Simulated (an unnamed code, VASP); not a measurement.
# KTaO3 in two plane-wave programs

Wanted: the spread between two codes on one cell, functional and k mesh.

Calculated with the unnamed code; plane waves, with VASP 6.6.1 beside it; zone-centre phonons at PBE.

## Step 1: Starting point

The structure is cubic, space group Pm-3m (No. 221). Conventional cell: a = 4.028 Å, b = 4.028 Å, c = 4.028 Å, α = 90.00°, β = 90.00°, γ = 90.00°. Ta has 6 O at 2.01 Å nearest. Nearest to K lie 12 O at 2.85 Å. Nearest to O lie 2 Ta at 2.01 Å and 4 K at 2.85 Å. Farther neighbours and most contacts between anions are not listed.

Structure file:

```cif
data_structure
_symmetry_space_group_name_H-M 'P 1'
_symmetry_Int_Tables_number 1
_cell_length_a 4.0285
_cell_length_b 4.0285
_cell_length_c 4.0285
_cell_angle_alpha 90.000
_cell_angle_beta 90.000
_cell_angle_gamma 90.000
_cell_volume 65.38
loop_
_atom_site_label
_atom_site_type_symbol
_atom_site_fract_x
_atom_site_fract_y
_atom_site_fract_z
_atom_site_occupancy
Ta1 Ta 0.00000 0.00000 0.00000 1
K2 K 0.50000 0.50000 0.50000 1
O3 O 0.00000 0.00000 0.50000 1
O4 O 0.00000 0.50000 0.00000 1
O5 O 0.50000 0.00000 0.00000 1
```

## Step 2: VASP: zone-centre phonons, PBE

Second derivatives magnify differences that forces hide, and they need a tight electronic threshold.

Lines of VASP's logs that name or quote its potential files are left out.

Input file INCAR:

```
SYSTEM = KTaO3
PREC = Accurate
ENCUT = 520
EDIFF = 1E-08
NELM = 100
ISMEAR = 0
SIGMA = 0.03
LREAL = .FALSE.
ALGO = Normal
GGA = PE
NBANDS = 25
LORBIT = 11
LWAVE = .FALSE.
LCHARG = .FALSE.
KPAR = 4
IBRION = 8
LEPSILON = .TRUE.
ISIF = 2
```

Input file POSCAR:

```
KTaO3
1.0
    4.0284645437      0.0000000000      0.0000000000
    0.0000000000      4.0284645437      0.0000000000
    0.0000000000      0.0000000000      4.0284645437
Ta K O
1 1 3
Direct
    0.0000000000      0.0000000000      0.0000000000
    0.5000000000      0.5000000000      0.5000000000
    0.0000000000      0.0000000000      0.5000000000
    0.0000000000      0.5000000000      0.0000000000
    0.5000000000      0.0000000000      0.0000000000
```

Input file KPOINTS:

```
Automatic mesh
0
Gamma
6 6 6
0 0 0
```

Potentials, in the order of the species: Ta_pv, K_sv and O (PBE family, release 64).

Started as:

```console
mpirun -np 4 vasp_std
```

Numbers of over 12 decimals in the logs are rounded to 6 here.

Output:

```text
[banner, memory and clock lines left out]
running    4 mpi-ranks, on    1 nodes
 distrk:  each k-point on    1 cores,    4 groups
 distr:  one band on    1 cores,    1 groups

 POSCAR found type information on POSCAR TaK O
 POSCAR found :  3 types and       5 ions
 LDA part: xc-table for (Slater+PW92), standard interpolation
 POSCAR, INCAR and KPOINTS ok, starting setup
 FFT: planning ... GRIDC
 FFT: planning ... GRID_SOFT
 FFT: planning ... GRID
 WAVECAR not read
 entering main loop
       N       E                     dE             d eps       ncg     rms          rms(c)
DAV:   1     0.326913939372E+03    0.32691E+03   -0.20978E+04  1000   0.151E+03
DAV:   2    -0.306596137023E+02   -0.35757E+03   -0.34947E+03  1176   0.426E+02
DAV:   3    -0.491489589698E+02   -0.18489E+02   -0.18425E+02  1470   0.956E+01
DAV:   4    -0.497487045106E+02   -0.59975E+00   -0.59917E+00  1613   0.111E+01
DAV:   5    -0.497522924640E+02   -0.35880E-02   -0.35871E-02  1349   0.876E-01    0.321E+01
DAV:   6    -0.412652207632E+02    0.84871E+01   -0.40777E+01  1327   0.424E+01    0.124E+01
DAV:   7    -0.411352771296E+02    0.12994E+00   -0.25021E+00  1196   0.963E+00    0.868E+00
DAV:   8    -0.410863128497E+02    0.48964E-01   -0.47195E-01  1302   0.581E+00    0.260E+00
DAV:   9    -0.410680188821E+02    0.18294E-01   -0.39530E-02  1286   0.157E+00    0.416E-01
DAV:  10    -0.410666105455E+02    0.14083E-02   -0.13541E-02  1388   0.748E-01    0.104E-01
DAV:  11    -0.410666284011E+02   -0.17856E-04   -0.95213E-04  1309   0.204E-01    0.306E-02
DAV:  12    -0.410666570348E+02   -0.28634E-04   -0.10372E-04  1299   0.872E-02    0.118E-02
DAV:  13    -0.410666555850E+02    0.14498E-05   -0.12043E-05  1382   0.293E-02    0.456E-03
DAV:  14    -0.410666557203E+02   -0.13529E-06   -0.13988E-06  1315   0.835E-03    0.366E-03
DAV:  15    -0.410666556695E+02    0.50848E-07   -0.11181E-07  1448   0.265E-03    0.554E-04
DAV:  16    -0.410666556460E+02    0.23489E-07   -0.27047E-08  1042   0.112E-03    0.846E-05
DAV:  17    -0.410666556494E+02   -0.34270E-08   -0.11076E-09   850   0.292E-04
   1 F= -.41066656E+02 E0= -.41066656E+02  d E =-.302869E-33
 Linear response reoptimize wavefunctions to high precision
DAV:   1    -0.410666556543E+02   -0.49240E-08   -0.35081E-10   817   0.163E-04
DAV:   2    -0.410666556544E+02   -0.45475E-10   -0.66909E-11   689   0.600E-05
 Linear response G [H, r] |phi>, progress :
  Direction:   1
       N       E                     dE             d eps       ncg     rms
RMM:   1    -0.134946113270E+03   -0.13495E+03    0.66770E+02  1644   0.198E+02
RMM:   2    -0.129509461266E+03    0.54367E+01   -0.30158E+01  1672   0.340E+01
RMM:   3    -0.129908559106E+03   -0.39910E+00   -0.35574E+00  1991   0.689E+00
RMM:   4    -0.129982073118E+03   -0.73514E-01   -0.58587E-01  2157   0.224E+00
RMM:   5    -0.130006845865E+03   -0.24773E-01   -0.13440E-01  2235   0.992E-01
RMM:   6    -0.130013955381E+03   -0.71095E-02   -0.40687E-02  2284   0.486E-01
RMM:   7    -0.130015896994E+03   -0.19416E-02   -0.25526E-03  2335   0.260E-01
RMM:   8    -0.130016472488E+03   -0.57549E-03   -0.15620E-02  2394   0.154E-01
RMM:   9    -0.130016633944E+03   -0.16146E-03    0.42551E-03  2394   0.100E-01
RMM:  10    -0.130016715673E+03   -0.81729E-04   -0.58966E-03  2328   0.693E-02
RMM:  11    -0.130016750065E+03   -0.34392E-04   -0.26788E-03  2234   0.504E-02
RMM:  12    -0.130016758107E+03   -0.80419E-05   -0.53259E-03  2176   0.391E-02
RMM:  13    -0.130016773775E+03   -0.15668E-04   -0.45248E-03  2141   0.322E-02
RMM:  14    -0.130016770728E+03    0.30468E-05    0.96887E-04  2118   0.279E-02
RMM:  15    -0.130016778559E+03   -0.78306E-05   -0.26661E-03  2104   0.250E-02
RMM:  16    -0.130016767546E+03    0.11012E-04    0.82665E-04  2103   0.233E-02
RMM:  17    -0.130016772515E+03   -0.49682E-05   -0.10367E-03  2081   0.221E-02
RMM:  18    -0.130016765475E+03    0.70395E-05    0.27689E-04  2083   0.214E-02
RMM:  19    -0.130016768717E+03   -0.32419E-05   -0.44132E-04  2067   0.209E-02
RMM:  20    -0.130016757046E+03    0.11671E-04    0.20519E-04  2061   0.207E-02
 Linear response G [H, r] |phi>, progress :
  Direction:   2
       N       E                     dE             d eps       ncg     rms
RMM:   1    -0.146576472697E+03   -0.14658E+03    0.51574E+02  1641   0.197E+02
RMM:   2    -0.147761925191E+03   -0.11855E+01   -0.31610E+01  1629   0.359E+01
RMM:   3    -0.148210082510E+03   -0.44816E+00   -0.43435E+00  1997   0.781E+00
RMM:   4    -0.148301271573E+03   -0.91189E-01   -0.75183E-01  2191   0.263E+00
RMM:   5    -0.148333562260E+03   -0.32291E-01   -0.17365E-01  2263   0.116E+00
RMM:   6    -0.148342519922E+03   -0.89577E-02   -0.50529E-02  2313   0.554E-01
RMM:   7    -0.148344668074E+03   -0.21482E-02   -0.14975E-02  2388   0.292E-01
RMM:   8    -0.148345341188E+03   -0.67311E-03   -0.42882E-03  2426   0.167E-01
RMM:   9    -0.148345495049E+03   -0.15386E-03    0.24078E-03  2389   0.106E-01
[...]
RMM:   3    -0.213072432671E+00    0.13282E-02   -0.14588E-03  3426   0.187E-01    0.771E-02
RMM:   4    -0.211977941332E+00    0.10945E-02   -0.26280E-04  3667   0.921E-02    0.272E-02
RMM:   5    -0.211695210750E+00    0.28273E-03   -0.29245E-05  3767   0.277E-02    0.610E-03
RMM:   6    -0.211629844773E+00    0.65366E-04   -0.69631E-06  4090   0.952E-03    0.215E-03
[...]
RMM:   2    -0.313558560563E+00   -0.10691E-02   -0.35813E-02  3558   0.651E-01    0.484E-02
RMM:   3    -0.314849307735E+00   -0.12907E-02   -0.67340E-03  3794   0.225E-01    0.257E-02
RMM:   4    -0.315155359751E+00   -0.30605E-03   -0.12226E-03  4116   0.727E-02    0.269E-02
RMM:   5    -0.315203240882E+00   -0.47881E-04   -0.29512E-04  4122   0.332E-02    0.210E-02
RMM:   6    -0.315253104529E+00   -0.49864E-04   -0.48121E-05  3851   0.223E-02    0.116E-02
RMM:   7    -0.315266358263E+00   -0.13254E-04   -0.11953E-05  3987   0.958E-03    0.161E-03
RMM:   8    -0.315271622051E+00   -0.52638E-05    0.33931E-06  4294   0.453E-03    0.743E-04
RMM:   9    -0.315275939894E+00   -0.43178E-05   -0.43782E-06  4221   0.263E-03    0.893E-04
RMM:  10    -0.315275377926E+00    0.56197E-06    0.23728E-06  4164   0.175E-03    0.436E-04
RMM:  11    -0.315274210597E+00    0.11673E-05   -0.17206E-06  4221   0.122E-03    0.118E-04
RMM:  12    -0.315273330617E+00    0.87998E-06    0.59892E-08  4234   0.937E-04    0.122E-04
RMM:  13    -0.315273896662E+00   -0.56604E-06   -0.22639E-06  4229   0.768E-04    0.964E-05
RMM:  14    -0.315273643135E+00    0.25353E-06   -0.11126E-06  4361   0.672E-04    0.334E-05
[...]
RMM:  24    -0.315273434812E+00    0.55481E-07   -0.66923E-07  4511   0.513E-04    0.156E-05
RMM:  25    -0.315273398960E+00    0.35851E-07   -0.32025E-07  4502   0.511E-04    0.509E-06
RMM:  26    -0.315273380865E+00    0.18096E-07   -0.96361E-08  4284   0.511E-04    0.151E-06
RMM:  27    -0.315273380907E+00   -0.42247E-10   -0.50059E-07  3952   0.510E-04    0.186E-06
RMM:  28    -0.315273382596E+00   -0.16890E-08   -0.68092E-07  3873   0.510E-04    0.285E-06
RMM:  29    -0.315273384027E+00   -0.14314E-08   -0.27074E-07  3850   0.510E-04    0.353E-06
RMM:  30    -0.315273377397E+00    0.66299E-08   -0.76788E-07  3997   0.510E-04    0.156E-06
RMM:  31    -0.315273373690E+00    0.37075E-08    0.60389E-08  4013   0.510E-04    0.767E-07
 first order change of Fermi-energy   0.12263E-01
 force on displaced ion       2 direction 1 :  -3.831  -0.000   0.000
 Born effective charge ion    2 direction 1 :   1.149   0.000   0.000
 Linear response progress:
  Degree of freedom:   3/  4
       N       E                     dE             d eps       ncg     rms          rms(c)
RMM:   1    -0.371881044917E+00   -0.37188E+00    0.25367E-01  6081   0.265E+00
RMM:   2    -0.366992330415E+00    0.48887E-02   -0.11345E-02  5421   0.428E-01    0.112E-01
RMM:   3    -0.368361939211E+00   -0.13696E-02   -0.20694E-03  5369   0.150E-01    0.556E-02
RMM:   4    -0.369983818507E+00   -0.16219E-02   -0.53671E-04  5314   0.105E-01    0.161E-02
RMM:   5    -0.370073221452E+00   -0.89403E-04   -0.68388E-05  6132   0.301E-02    0.479E-03
RMM:   6    -0.370093029143E+00   -0.19808E-04   -0.11644E-05  6776   0.104E-02    0.250E-03
RMM:   7    -0.370086012745E+00    0.70164E-05   -0.21224E-06  6396   0.547E-03    0.537E-04
RMM:   8    -0.370090686290E+00   -0.46735E-05   -0.13385E-06  6955   0.239E-03    0.320E-04
RMM:   9    -0.370091169399E+00   -0.48311E-06   -0.16291E-06  7030   0.142E-03    0.157E-04
RMM:  10    -0.370090180197E+00    0.98920E-06    0.59169E-08  7239   0.977E-04    0.733E-05
RMM:  11    -0.370089907478E+00    0.27272E-06    0.11237E-07  7403   0.739E-04    0.477E-05
RMM:  12    -0.370090008405E+00   -0.10093E-06   -0.46069E-07  7392   0.617E-04    0.203E-05
RMM:  13    -0.370090066772E+00   -0.58367E-07   -0.90093E-08  7581   0.543E-04    0.139E-05
RMM:  14    -0.370090087873E+00   -0.21102E-07   -0.37436E-07  7412   0.497E-04    0.126E-05
[...]
RMM:  27    -0.370090137562E+00   -0.15981E-09   -0.21250E-07  6396   0.420E-04    0.191E-06
RMM:  28    -0.370090137332E+00    0.22989E-09   -0.44069E-07  6368   0.420E-04    0.277E-06
RMM:  29    -0.370090136991E+00    0.34068E-09   -0.28210E-07  6355   0.419E-04    0.219E-06
RMM:  30    -0.370090136756E+00    0.23558E-09   -0.71068E-07  6323   0.419E-04    0.257E-06
RMM:  31    -0.370090137129E+00   -0.37305E-09   -0.33420E-07  6327   0.419E-04    0.207E-06
RMM:  32    -0.370090137303E+00   -0.17417E-09   -0.39661E-07  6344   0.419E-04    0.250E-06
RMM:  33    -0.370090137289E+00    0.13626E-10   -0.22783E-07  6311   0.419E-04    0.213E-06
RMM:  34    -0.370090137732E+00   -0.44230E-09   -0.52352E-07  6313   0.419E-04    0.245E-06
 first order change of Fermi-energy   0.94779E-01
 force on displaced ion       3 direction 1 :  -4.827   0.000   0.000
 Born effective charge ion    3 direction 1 :  -1.676   0.000   0.000
 Linear response progress:
  Degree of freedom:   4/  4
       N       E                     dE             d eps       ncg     rms          rms(c)
RMM:   1    -0.379823509404E+00   -0.37982E+00    0.36582E-01  3885   0.284E+00
RMM:   2    -0.375222766360E+00    0.46007E-02   -0.95613E-03  3329   0.471E-01    0.193E-01
RMM:   3    -0.376545034847E+00   -0.13223E-02   -0.28699E-03  3150   0.230E-01    0.107E-01
RMM:   4    -0.378699845986E+00   -0.21548E-02   -0.12347E-03  3303   0.158E-01    0.390E-02
RMM:   5    -0.379112173219E+00   -0.41233E-03   -0.12335E-04  3622   0.513E-02    0.594E-03
RMM:   6    -0.379137041531E+00   -0.24868E-04   -0.25375E-05  3839   0.161E-02    0.348E-03
RMM:   7    -0.379114097290E+00    0.22944E-04   -0.46215E-06  3740   0.781E-03    0.699E-04
RMM:   8    -0.379121669003E+00   -0.75717E-05   -0.24336E-07  4170   0.304E-03    0.369E-04
RMM:   9    -0.379123215877E+00   -0.15469E-05    0.10600E-06  4218   0.165E-03    0.195E-04
RMM:  10    -0.379122496620E+00    0.71926E-06    0.89763E-07  4173   0.105E-03    0.497E-05
RMM:  11    -0.379122121392E+00    0.37523E-06    0.14534E-06  4490   0.703E-04    0.228E-05
RMM:  12    -0.379122170927E+00   -0.49535E-07    0.38958E-07  4480   0.534E-04    0.155E-05
RMM:  13    -0.379122272530E+00   -0.10160E-06    0.90418E-07  4522   0.439E-04    0.577E-06
RMM:  14    -0.379122259700E+00    0.12830E-07   -0.17794E-07  4628   0.382E-04    0.526E-06
RMM:  15    -0.379122258321E+00    0.13792E-08    0.31484E-07  4457   0.350E-04    0.209E-06
RMM:  16    -0.379122265277E+00   -0.69563E-08   -0.33811E-07  4369   0.330E-04    0.167E-06
RMM:  17    -0.379122264131E+00    0.11461E-08   -0.39778E-08  4198   0.318E-04    0.926E-07
 first order change of Fermi-energy  -0.75673E-01
 force on displaced ion       3 direction 3 :  -0.000   0.000  -9.453
 Born effective charge ion    3 direction 3 :   0.000   0.000  -6.672
 Born effective charges drift removed
 Linear response finished
```

[end of part 1 of 3]

[Lines on the potential files, build, host, timing and source positions are cut from VASP's logs without a mark.]

[Logs are printed without paths, hosts, clocks, repeated set-up lines and the standing remarks that a program may print on its own settings, such as how far it seeks lower states.]

[Hosts, paths, dates, database ids (printed as entryN), source tags and the programs' standing remarks are cut or masked in the printed files.]
